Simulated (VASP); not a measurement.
# Sn3Bi (Fm-3m) in VASP: notebook, part 2 of 2

VASP 6.6.1.

## 3. Single point, r2SCAN (26.61 Å³/atom)

This run uses another cell than the first one, of 26.61 Å³/atom.

POSCAR reads:

```
Sn3Bi
1.0
    0.0000000000      3.7616607537      3.7616607537
    3.7616607537      0.0000000000      3.7616607537
    3.7616607537      3.7616607537      0.0000000000
Sn Bi
3 1
Direct
    0.0000000000      0.0000000000      0.0000000000
    0.2500000000      0.2500000000      0.2500000000
    0.7500000000      0.7500000000      0.7500000000
    0.5000000000      0.5000000000      0.5000000000
```

INCAR.step1 reads:

```
PREC     = Accurate       # precision mode
ENCUT    = 520            # plane-wave cutoff, eV
ISMEAR   = 0              # smearing method
SIGMA    = 0.1            # smearing width, eV
LREAL    = False          # projectors in reciprocal space
LASPH    = True           # aspherical terms in the spheres
NELM     = 80             # most SCF steps
NBANDS   = 36             # bands
GGA      = PE             # functional
ALGO     = Normal         # electronic algorithm
EDIFF    = 1E-4           # SCF threshold, eV
LWAVE    = True           # write WAVECAR
LCHARG   = False          # write CHGCAR
```

INCAR.step2 reads:

```
PREC     = Accurate       # precision mode
ENCUT    = 520            # plane-wave cutoff, eV
EDIFF    = 1E-6           # SCF threshold, eV
ISMEAR   = 0              # smearing method
SIGMA    = 0.1            # smearing width, eV
LREAL    = False          # projectors in reciprocal space
LASPH    = True           # aspherical terms in the spheres
NELM     = 80             # most SCF steps
ALGO     = Normal         # electronic algorithm
ISIF     = 2              # what is computed and relaxed
LWAVE    = False          # write WAVECAR
LCHARG   = False          # write CHGCAR
METAGGA  = R2SCAN         # meta-GGA
LMIXTAU  = True         
NBANDS   = 36             # bands
ISTART   = 1
```

KPOINTS reads:

```
Automatic mesh
0
Gamma
  10 10 10
```

Potentials or basis: VASP PAW PBE potentials, release 64 (Sn_d, Bi_d).

The run is started by

```sh
> cat potpaw_PBE.64/Sn_d/POTCAR potpaw_PBE.64/Bi_d/POTCAR > POTCAR
> cp INCAR.step1 INCAR
> mpirun -np 1 vasp_std > vasp.out
> cp INCAR.step2 INCAR
> mpirun -np 1 vasp_std > vasp.out
```

OUTCAR:

```text
PREC = Accurate
   ENCUT = 520
   EDIFF = 1E-6
   ISMEAR = 0
   LREAL = False
   LASPH = True
   NELM = 80
   ISIF = 2
   METAGGA = R2SCAN
   ISTART = 1

 ion  position               nearest neighbor table
   1  0.000  0.000  0.000-   3 3.26   3 3.26   3 3.26   2 3.26   3 3.26   2 3.26   2 3.26   2 3.26
                             4 3.76   4 3.76   4 3.76   4 3.76   4 3.76   4 3.76
   2  0.250  0.250  0.250-   1 3.26   1 3.26   1 3.26   1 3.26   4 3.26   4 3.26   4 3.26   4 3.26

   3  0.750  0.750  0.750-   4 3.26   4 3.26   4 3.26   1 3.26   4 3.26   1 3.26   1 3.26   1 3.26

   4  0.500  0.500  0.500-   2 3.26   2 3.26   2 3.26   2 3.26   3 3.26   3 3.26   3 3.26   3 3.26
                             1 3.76   1 3.76   1 3.76   1 3.76   1 3.76   1 3.76

  LATTYP: Found a face centered cubic cell.
 ALAT       =     7.5233215074

  Lattice vectors:

 A1 = (   0.0000000000,   3.7616607537,   3.7616607537)
 A2 = (   3.7616607537,   0.0000000000,   3.7616607537)
 A3 = (   3.7616607537,   3.7616607537,   0.0000000000)

Analysis of symmetry for initial positions (statically):
=====================================================================
 Subroutine PRICEL returns:
[... 170 lines left out ...]
  ---------------------------------------------------
  free energy    TOTEN  =      -131.67056837 eV

  energy without entropy =     -131.66079443  energy(sigma->0) =     -131.66568140

 E-fermi :   8.7022     XC(G=0): -11.5117

 val. band max:        8.7014749076   @ k =  -0.2000   0.2000   0.0000
 cond. band min:       8.7194561085   @ k =  -0.3000   0.3000   0.1000
 fundamental gap:      0.0179812008
 Fermi energy:         8.7022249311

 k-point     1 :       0.0000    0.0000    0.0000
  band No.  band energies     occupation
      1     -14.9941      2.00000
      2     -14.9940      2.00000
      3     -14.9940      2.00000
      4     -14.9756      2.00000
      5     -14.9756      2.00000
      6     -13.5705      2.00000
[... 925 lines left out ...]
     35      12.7900      0.00000
     36      13.8084      0.00000

 [... further k-points ...]
[... 5 lines left out ...]
  --------------------------------------------------------------------------------------
  -------------------------------------------------------------------------------------
  Total        2.4728430      2.4728430      2.4728430      0.0000000      0.0000000     -0.0000000
  in kB       37.2167338     37.2167338     37.2167338      0.0000000      0.0000000     -0.0000000
  external PRESSURE =      37.2167338 kB  Pullay stress =       0.0000000 kB

 VOLUME and BASIS-vectors are now :
 -----------------------------------------------------------------------------
  energy-cutoff  :      520.00
  volume of cell :      106.46
      direct lattice vectors                 reciprocal lattice vectors
     0.000000000  3.761660754  3.761660754    -0.132920014  0.132920014  0.132920014
     3.761660754  0.000000000  3.761660754     0.132920014 -0.132920014  0.132920014
     3.761660754  3.761660754  0.000000000     0.132920014  0.132920014 -0.132920014

 POSITION                                       TOTAL-FORCE (eV/Angst)
 -----------------------------------------------------------------------------------
      0.00000      0.00000      0.00000         0.000000      0.000000     -0.000000
      1.88083      1.88083      1.88083        -0.000000     -0.000000     -0.000000
      5.64249      5.64249      5.64249         0.000000      0.000000      0.000000
      3.76166      3.76166      3.76166         0.000000      0.000000     -0.000000
 -----------------------------------------------------------------------------------
    total drift:                               -0.000000      0.000000      0.000000

  FREE ENERGIE OF THE ION-ELECTRON SYSTEM (eV)
  ---------------------------------------------------
  free  energy   TOTEN  =      -131.6705683735 eV

  energy  without entropy=     -131.6607944287  energy(sigma->0) =     -131.66568140
```

OUTCAR.step1:

```text
PREC = Accurate
   ENCUT = 520
   ISMEAR = 0
   LREAL = False
   LASPH = True
[... 1167 lines left out ...]
      0.00000      0.00000      0.00000         0.000000     -0.000000      0.000000
      1.88083      1.88083      1.88083        -0.000000     -0.000000     -0.000000
      5.64249      5.64249      5.64249         0.000000      0.000000      0.000000
      3.76166      3.76166      3.76166         0.000000     -0.000000      0.000000
 -----------------------------------------------------------------------------------
    total drift:                               -0.000000      0.000000      0.000000

  FREE ENERGIE OF THE ION-ELECTRON SYSTEM (eV)
  ---------------------------------------------------
  free  energy   TOTEN  =       -14.9498206288 eV

  energy  without entropy=      -14.9414335729  energy(sigma->0) =      -14.94562710
```

It took 8.2 min on 1 thread of AMD EPYC 7R13 (Zen 3), shared host; peak memory 0.32 GiB.

What came out:

| Quantity | Value |
| --- | --- |
| Free energy | -131.6706 eV |
| Pressure | 3.7 GPa |
| Band gap on the k mesh | zero (an odd number of electrons rules out a gap without spin polarisation) |

Caveat: the cell stands under pressure; the PAW data sets were made with another functional, which shifts forces and pressure a little; spin-orbit coupling is left out, which moves the levels of the heavy elements.

## 4. Single point, r2SCAN (27.46 Å³/atom)

This run uses another cell than the first one, of 27.46 Å³/atom.

POSCAR reads:

```
Sn3Bi
1.0
    0.0000000000      3.8012600927      3.8012600927
    3.8012600927      0.0000000000      3.8012600927
    3.8012600927      3.8012600927      0.0000000000
Sn Bi
3 1
Direct
    0.0000000000      0.0000000000      0.0000000000
    0.2500000000      0.2500000000      0.2500000000
    0.7500000000      0.7500000000      0.7500000000
    0.5000000000      0.5000000000      0.5000000000
```

INCAR.step1 reads:

```
SYSTEM = Sn3Bi
  PREC = Accurate
  ENCUT = 520
  ISMEAR = 0
  SIGMA = 0.1
  LREAL = .FALSE.
  LASPH = .TRUE.
  NELM = 100
  NBANDS = 36
  GGA = PE
  ALGO = Normal
  EDIFF = 1E-4
  LWAVE = .TRUE.
  LCHARG = .FALSE.
```

INCAR.step2 reads:

```
SYSTEM = Sn3Bi
  PREC = Accurate
  ENCUT = 520
  EDIFF = 1E-6
  ISMEAR = 0
  SIGMA = 0.1
  LREAL = .FALSE.
  LASPH = .TRUE.
  NELM = 100
  ALGO = Normal
  ISIF = 2
  LWAVE = .FALSE.
  LCHARG = .FALSE.
  METAGGA = R2SCAN
  LMIXTAU = .TRUE.
  NBANDS = 36
  ISTART = 1
```

KPOINTS reads:

```
Automatic mesh
0
G
  10 10 10
  0 0 0
```

The run is started by

```sh
> cat potpaw_PBE.64/Sn_d/POTCAR potpaw_PBE.64/Bi_d/POTCAR > POTCAR
> cp INCAR.step1 INCAR
> mpirun -np 1 vasp_std > vasp.out
> cp INCAR.step2 INCAR
> mpirun -np 1 vasp_std > vasp.out
```

It took 8.4 min on 1 thread of AMD EPYC 7R13 (Zen 3), shared host; peak memory 0.32 GiB.

It converged, with:

| Item | Value |
| --- | --- |
| Free energy | -131.7293 eV |
| Pressure | 1.7 GPa |
| Band gap on the k mesh | zero (an odd number of electrons rules out a gap without spin polarisation) |

Levels at points of the mesh, in eV from the Fermi level:
```
           k point  band 26  band 27  band 28  band 29  band 30  band 31  band 32  band 33
(0.00, 0.00, 0.00)    -2.24    -2.24    -1.58    -1.58    -1.58    -0.88    -0.88    -0.88
(0.50, 0.00, 0.00)    -3.09    -2.47    -2.47     0.30     0.39     2.84     2.84     3.32
(0.50, 0.50, 0.00)    -5.03     1.46     1.64     1.80     1.80     2.41     2.41     3.16
```

Caveat: the PAW data sets were made with another functional, which shifts forces and pressure a little; spin-orbit coupling is left out, which moves the levels of the heavy elements.

## 5. Single point, r2SCAN

POSCAR reads:

```
Sn3Bi
1.0
    0.0000000000      3.8400511402      3.8400511402
    3.8400511402      0.0000000000      3.8400511402
    3.8400511402      3.8400511402      0.0000000000
Sn Bi
3 1
Direct
    0.0000000000      0.0000000000      0.0000000000
    0.2500000000      0.2500000000      0.2500000000
    0.7500000000      0.7500000000      0.7500000000
    0.5000000000      0.5000000000      0.5000000000
```

INCAR.step1 reads:

```
SYSTEM = Sn3Bi
PREC = Accurate
ENCUT = 520
ISMEAR = 0
SIGMA = 0.1
LREAL = .FALSE.
LASPH = .TRUE.
NELM = 60
NBANDS = 36
GGA = PE
ALGO = Normal
EDIFF = 1E-4
LWAVE = .TRUE.
LCHARG = .FALSE.
```

INCAR.step2 reads:

```
SYSTEM = Sn3Bi
PREC = Accurate
ENCUT = 520
EDIFF = 1E-6
ISMEAR = 0
SIGMA = 0.1
LREAL = .FALSE.
LASPH = .TRUE.
NELM = 60
ALGO = Normal
ISIF = 2
LWAVE = .FALSE.
LCHARG = .FALSE.
METAGGA = R2SCAN
LMIXTAU = .TRUE.
NBANDS = 36
ISTART = 1
```

KPOINTS is that of step 4.

The run is started by

```sh
> cat potpaw_PBE.64/Sn_d/POTCAR potpaw_PBE.64/Bi_d/POTCAR > POTCAR
> cp INCAR.step1 INCAR
> mpirun -np 1 vasp_std > vasp.out
> cp INCAR.step2 INCAR
> mpirun -np 1 vasp_std > vasp.out
```

It took 8.1 min on 1 thread of AMD EPYC 7R13 (Zen 3), shared host; peak memory 0.33 GiB.

Results (log left out):

| Property | Result |
| --- | --- |
| Free energy | -131.7484 eV |
| Pressure | 0.0 GPa |
| Band gap on the k mesh | zero (an odd number of electrons rules out a gap without spin polarisation) |

Levels at points of the mesh, in eV from the Fermi level:
| k point | band 27 | band 28 | band 29 | band 30 | band 31 | band 32 |
| --- | --- | --- | --- | --- | --- | --- |
| (0.00, 0.00, 0.00) | -2.15 | -1.50 | -1.50 | -1.50 | -0.83 | -0.83 |
| (0.50, 0.00, 0.00) | -2.37 | -2.37 | 0.23 | 0.32 | 2.80 | 2.80 |
| (0.50, 0.50, 0.00) | 1.34 | 1.50 | 1.75 | 1.75 | 2.35 | 2.35 |

Caveat: the PAW data sets were made with another functional, which shifts forces and pressure a little; spin-orbit coupling is left out, which moves the levels of the heavy elements.

## 6. The runs side by side

```tsv
cell	cutoff (eV)	gap on the mesh (eV)	pressure (GPa)
a = 5.431 Å, angles 60.0°, 4 atoms	550	none	0.0
a = 5.320 Å, angles 60.0°, 4 atoms	520	none	3.7
a = 5.376 Å, angles 60.0°, 4 atoms	520	none	1.7
a = 5.431 Å, angles 60.0°, 4 atoms	520	none	0.0
```

Alike in all rows: task single point; level r2SCAN; potentials or basis VASP PAW PBE potentials, release 64 (Sn_d, Bi_d); no spin polarisation; k mesh 10 × 10 × 10; smearing gaussian 0.1 eV.

Caveats: the PAW data sets were made with another functional, which shifts forces and pressure a little; spin-orbit coupling is left out, which moves the levels of the heavy elements; the cell stands under pressure (at least some runs).

Total energies depend on the potentials used, so only differences within one code and one set of settings carry meaning.

The gap in the log of VASP goes by the Fermi energy; the results here count the filled bands.